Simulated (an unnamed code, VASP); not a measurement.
# Cross-check of SiC (Moissanite 3C) between VASP and the unnamed code, part 2 of 2

One calculation is typed for both programs; each brings its own data sets. How far apart do they land? The cell is taken from a series of runs on this material, whose earlier steps may have relaxed, scaled, displaced or heated it; both programs get it as it stands.

VASP 6.6.1 and the unnamed code.

So far: Starting point; VASP: zone-centre phonons, LDA.

### 3. The unnamed code: zone-centre phonons, LDA

Level of this step: the unnamed code beside VASP: Kohn-Sham DFT, plane waves, LDA (unnamed code).

The unnamed code runs on its PAW soft_1 files.

The same cell, functional (in two slightly different forms) and mesh now go to the unnamed code, which takes its cutoff from its data sets.

Input file input.yaml:

```yaml
crystal:
  lattice:
    - [0.0, 2.2294701531, 2.1166674667]
    - [2.2294701531, 0.0, 2.1166674667]
    - [2.2294701531, 2.2294701531, 0.0]
  atoms:
    - { symbol: C, position: [0.75, 0.75, 0.75] }
    - { symbol: Si, position: [0.0, 0.0, 0.0] }
kpoints:
  mp_grid: { grid: [12, 12, 12] }
hamiltonian:
  xc: lda
  pseudopotentials: { kind: paw, paw: { folder: soft_1 }, xc_functional: pbe }
scf:
  occupations: { method: fixed }
output:
  eigenvalues: true
phonons:
  method: dfpt
  dielectric: true
  rigid_motions: translations
```

Launch:

```
$ dft run input.yaml --threads 4 --pin off --max-ram 10240MiB --backend cpu --events-out ev --progress --plain --runs-dir out
```

Numbers of over 12 decimals in the logs are rounded to 6 here.

The log of the run:

```text
Engine: dft, aarch64-unknown-linux-gnu
Pseudopotentials: kind: paw
Pseudopotential: C, paw, valence charge 4, recommended cutoff 420 eV (normal), soft_1/C.paw
Pseudopotential: Si, paw, valence charge 4, recommended cutoff 420 eV (normal), soft_1/Si.paw
Functional definition: SPW92
  exchange = slater_x
  correlation = pw_c
Crystal: 2 atoms, lattice volume = 21.042 Å³
Basis set: ecut = 420 eV, 395 PW (Γ), exchange–correlation on 48×48×48 points (8 copies of the dense FFT grid, shifted against one another)
Bands: 8, of which v1, the nominal top of the filled ones, is band 4 counted from 1 (3 counted from 0)
Symmetry: 8 space group operations
k-points: 868 of 1728 (irreducible under 1 space group operation, time reversal used)
Non-local potential: C, projectors of the file, l = 0: 2, l = 1: 2, l = 2: 1
Non-local potential: Si, projectors of the file, l = 0: 2, l = 1: 2, l = 2: 1
PAW form: soft (Blöchl's): semilocal exchange-correlation on the pseudo side does not see the compensation charge
PAW frozen core: C, regenerated for the run's functional, and the local potential with it (the file was generated under x = pbe(κ = 0.804, μ = 0.219515), c = pbe(β = 0.066725))
PAW frozen core: Si, regenerated for the run's functional, and the local potential with it (the file was generated under x = pbe(κ = 0.804, μ = 0.219515), c = pbe(β = 0.066725))
PAW one-centre angular grid: C, 110 points (default); XC on 64 Gauss nodes
PAW one-centre angular grid: Si, 110 points (default); XC on 64 Gauss nodes
Initial density: superposition of atomic densities (chi_scale 0.1, normalization cell, long waves kept (reshape's long-wave potential 0.00 eV rms))
Initial wavefunctions: pseudopotential atomic-orbital guess
Functional: x = slater, c = lda
SCF iter   1: F=—  HF=-853.642171 eV  |F-HF|=—  |Δ(HF+E_count)|=         —  Δρ=1.34e-1  dr2=4.64e0  ethr=3.10e-3  ⟨swp⟩=4.5  Hψ=48447  notcnv=0  defer=1036
preconditioner: auto → none  [insulator: Δε(μ)=2.832 eV  Ē_g=14.463 eV  n_scr=0 (ndim 8)  ℏωp=22.9 eV  f_vac=0.000  ε∞_Penn≈3.5]
SCF iter   2: F=—  HF=-852.272723 eV  |F-HF|=—  |Δ(HF+E_count)|=    1.37e0  Δρ=5.08e-2  dr2=3.71e-1  ethr=3.10e-3  ⟨swp⟩=3.0  Hψ=22318  notcnv=0  defer=1681
SCF iter   3: F=—  HF=-852.166037 eV  |F-HF|=—  |Δ(HF+E_count)|=   1.07e-1  Δρ=1.87e-2  dr2=3.92e-2  ethr=3.10e-3  ⟨swp⟩=2.3  Hψ=12806  notcnv=0  defer=1660
SCF iter   4: F=—  HF=-852.157338 eV  |F-HF|=—  |Δ(HF+E_count)|=   8.70e-3  Δρ=1.29e-3  dr2=1.78e-4  ethr=4.90e-4  ⟨swp⟩=2.0  Hψ=8742  notcnv=0  defer=1728
SCF iter   5: F=—  HF=-852.157416 eV  |F-HF|=—  |Δ(HF+E_count)|=   7.81e-5  Δρ=1.75e-4  dr2=2.10e-6  ethr=2.22e-6  ⟨swp⟩=2.3  Hψ=10914  notcnv=0  defer=1710
SCF iter   6: F=—  HF=-852.157417 eV  |F-HF|=—  |Δ(HF+E_count)|=   1.58e-6  Δρ=3.97e-5  dr2=1.49e-7  ethr=2.63e-8  ⟨swp⟩=2.2  Hψ=10496  notcnv=0  defer=166
SCF iter   7: F=—  HF=-852.157417 eV  |F-HF|=—  |Δ(HF+E_count)|=   3.11e-7  Δρ=6.82e-6  dr2=3.84e-9  ethr=1.86e-9  ⟨swp⟩=1.1  Hψ=7222  notcnv=0  defer=13
SCF iter   8: F=-852.157417 eV  HF=-852.157417 eV  |F-HF|=1.82e-12  |Δ(HF+E_count)|=  4.46e-10  Δρ=3.31e-7  dr2=9.36e-12  ethr=1.25e-12  ⟨swp⟩=6.6  Hψ=49794  notcnv=0
SCF 1 converged in 8 iterations: F = -852.157417 eV  dr2 = 9.36e-12
  greatest PAW one-centre occupation: 0.638 electrons in one spin orbital (limit 2), on the C atom at site 0 (counted from 0), in its partial waves of l = 0
NSCF: frozen V_eff on 3 k-points
DFPT response loops at Γ: preconditioner auto → none (the input reference at scf.mixing.eps_inf says where Resta's filter doesn't serve); β = 0.50; Broyden in place of MSR1
── the response to a field inside a basis, on 12×12×12 k-points: an SCF that follows is theirs, and a resumed run solves both again ──
Bands: 5, of which v1, the nominal top of the filled ones, is band 4 counted from 1 (3 counted from 0)
k-points: 468 of 1728 (irreducible under 2 space group operations, time reversal used)
Initial density: handed on by an earlier stage of this run
Initial wavefunctions: pseudopotential atomic-orbital guess (no wavefunctions were taken with the density)
Eigensolver: Dense (468 Hₖ)
SCF iter   1: F=—  HF=-852.158305 eV  |F-HF|=—  |Δ(HF+E_count)|=         —  Δρ=2.33e-4  dr2=1.45e-6  ethr=1.00e-1
preconditioner: auto → none  [insulator: Δε(μ)=1.008 eV  Ē_g=10.483 eV  n_scr=0 (ndim 8)  ℏωp=22.9 eV  f_vac=0.000  ε∞_Penn≈5.8]
SCF iter   2: F=—  HF=-852.158305 eV  |F-HF|=—  |Δ(HF+E_count)|=   8.31e-7  Δρ=1.16e-4  dr2=3.67e-7  ethr=1.81e-8
SCF iter   3: F=—  HF=-852.158306 eV  |F-HF|=—  |Δ(HF+E_count)|=   3.49e-7  Δρ=2.63e-5  dr2=1.07e-7  ethr=4.59e-9
SCF iter   4: F=-852.158306 eV  HF=-852.158306 eV  |F-HF|=1.67e-11  |Δ(HF+E_count)|=   2.69e-8  Δρ=1.84e-6  dr2=2.35e-10  ethr=1.33e-9
SCF 1 converged in 4 iterations: F = -852.158306 eV  dr2 = 2.35e-10
DFPT response loops at Γ: mixed as the last ones told, above
SCF converged after 8 iterations
Free energy (F): -852.157417 eV
Harris-Foulkes:  -852.157417 eV  (|F-HF|=1.82e-12)
Internal energy: -852.157417 eV  (E = F + TS)
E sigma→0 (E₀):  -852.157417 eV
Fermi energy:    9.262700 eV
--- Per-component energies (eV) ---
  E_band       = 25.770372
  E_kinetic    = 132.308192
  E_local      = -97.902872  (includes V_loc(G=0)·N_el)
  E_nonlocal   = 46.969240
  E_hartree    = 31.614381
  E_xc         = -104.516452
  E_vxc        = -108.246776  (∫ρ·V_xc dr)
  E_paw        = -577.464554  (= ΣΔE_a)
  E_vpaw       = -10.586217  (= ΣTr[D̂ρ^β])
  E_aug_tail   = 0.000049  (compensation charges beyond the density's cutoff)
  E_ewald      = -283.312565
  E_core_change = 0.147163  (= ΣΔE_core)
  E_smearing   = -0.000000  (= −TS)
  E_closure    = 0.000000  (closes the sum)
  Σ components = -852.157417   (vs F -852.157417, Δ=0.00e0)
--- Band table (eV; the first three rows and the last of 868) ---
  k-point 0: bands = ["-6.1523", "8.9395", "8.9395", "9.2627", "15.0905", "16.0335", "16.1836", "16.1836"]
  k-point 1: bands = ["-6.0176", "8.3057", "8.8273", "9.0985", "15.3202", "16.1173", "16.3389", "16.4204"]
  k-point 2: bands = ["-5.6175", "6.7011", "8.5498", "8.8823", "15.1375", "16.5875", "16.6174", "17.2220"]
  k-point 867: bands = ["-2.5886", "0.5763", "7.6937", "8.2792", "14.0817", "15.7428", "16.6895", "18.8962"]
--- Phonons (Γ-DFPT): 4 representative perturbations + reference, on 868 of 1728 k-points (Σ response iterations 12) ---
  k mesh reduced under 1 symmetry operation, with k and −k counted as one. Each operation leaves every solved perturbation unchanged. A smaller set is not considered because the run solves the response to a homogeneous field
  ASR residual: 1.389e-4 → 0.000e0 eV/Å²; symmetrization residual: 3.137e-7 eV/Å²
  ASR residual per site (eV/Å²): 1.39e-4 6.57e-5
  Γ frequencies (cm⁻¹): 0.00 0.00 0.00 757.23 764.10 764.10
  ε∞ (high-frequency dielectric tensor):
        7.126475    -0.000000    -0.000000
       -0.000000     7.126475    -0.000000
       -0.000000    -0.000000     6.920093
  ε⁰ (static dielectric tensor: ions relaxed, cell fixed):
       10.731642    -0.000000    -0.000000
       -0.000000    10.731642    -0.000000
       -0.000000    -0.000000    10.295836
  ε⁰ − ε∞ (ionic part):
        3.605167    -0.000000    -0.000000
       -0.000000     3.605167    -0.000000
       -0.000000    -0.000000     3.375743
  softest optical mode at Γ: 757.23 cm⁻¹; the repairs (sum rule, projections) moved no ω² at Γ by more than (1.79 cm⁻¹)²
  Born effective charges Z* (e; rows j = field, columns β = displacement):
    site 0:
        -2.75184    0.00000    0.00000
         0.00000   -2.75184    0.00000
         0.00000    0.00000   -2.63888
    site 1:
         2.75184   -0.00000   -0.00000
        -0.00000    2.75184   -0.00000
        -0.00000   -0.00000    2.63888
  Z* charge neutrality: 8.457e-4 e pre-enforcement
  solved inside a basis spanned on kpoints, on 12×12×12 k-points, its susceptibility summed on 16×16×16: ε∞ is read to err by 1.9e-2, Z* by 9.6e-3 e (field_mesh: kpoints solves on kpoints); Z* is corrected for what the basis lacks
  optical modes at Γ without the LO–TO term, one row a degenerate level:
      ω (cm⁻¹)  modes    IR ((D/Å)²/amu)
        757.23      1            19.0963
        764.10      2            41.5322
  optical modes at Γ + LO–TO along q̂ = [1.0000, 0.0000, 0.0000]:
      ω (cm⁻¹)  modes    IR ((D/Å)²/amu)
        757.23      1            19.0963
        764.10      1            20.7661
        937.66      1            20.7661
  optical modes at Γ + LO–TO along q̂ = [0.0000, 1.0000, 0.0000]:
      ω (cm⁻¹)  modes    IR ((D/Å)²/amu)
        757.23      1            19.0963
        764.10      1            20.7661
        937.66      1            20.7661
  optical modes at Γ + LO–TO along q̂ = [0.0000, 0.0000, 1.0000]:
      ω (cm⁻¹)  modes    IR ((D/Å)²/amu)
        764.10      2            41.5322
        923.64      1            19.0963
```

Wall time 26 s (4 threads of Arm Neoverse V2, shared host); peak memory 0.91 GiB.

### 4. Differences

Known differences besides the potentials themselves: the two LDA forms differ slightly; fixed occupations in the unnamed code, narrow Gaussian smearing in VASP; VASP's response is taken on the typed mesh, the unnamed code refines its own for the field response alone; the cutoff is 420 eV in the unnamed code and 600 eV in VASP; VASP's log shows a relativistic correction to its local exchange, the unnamed code's none. Total energies have different zeros and are not compared.

Both answers:

| quantity | unnamed code | VASP | difference |
| --- | --- | --- | --- |
| ε∞ xx | 7.13 | 7.14 | -0.23 % |
| ε∞ yy | 7.13 | 7.14 | -0.23 % |
| ε∞ zz | 6.92 | 6.94 | -0.28 % |
| Born charge of C1 (mean of the diagonal) (e) | -2.71 | -2.70 | -0.02 |
| Born charge of Si2 (mean of the diagonal) (e) | 2.71 | 2.70 | +0.02 |
| optical mode 1 (cm⁻¹) | 757.2 | 757.5 | -0.03 % |
| optical mode 2 to 3 (cm⁻¹) | 764.1 | 764.4 | -0.04 % |

Modes are paired by rising frequency, not by their patterns, so a pair may set unlike modes beside each other; they are those without the splitting of longitudinal modes.

### 5. Results

```yaml
r_m_s_difference_of_the_optical_zone_centre_modes_each_program_s_sorted_by_frequency_zone_centre_phonons_lda: 0.30 cm⁻¹
```

In words: The r.m.s. difference of the optical zone-centre modes, each program's sorted by frequency is 0.30 cm⁻¹ (zone-centre phonons, LDA). How closely two codes agree says nothing of how well the functional describes the real material.

[Lines on the potential files, build, host, timing and source positions are cut from VASP's logs without a mark.]

[Logs are printed without paths, hosts, clocks, repeated set-up lines and the standing remarks that a program may print on its own settings, such as how far it seeks lower states.]

[Hosts, paths, dates, database ids (printed as entryN), source tags and the programs' standing remarks are cut or masked in the printed files.]

[VASP runs that did not converge can be left out without a line of their own.]
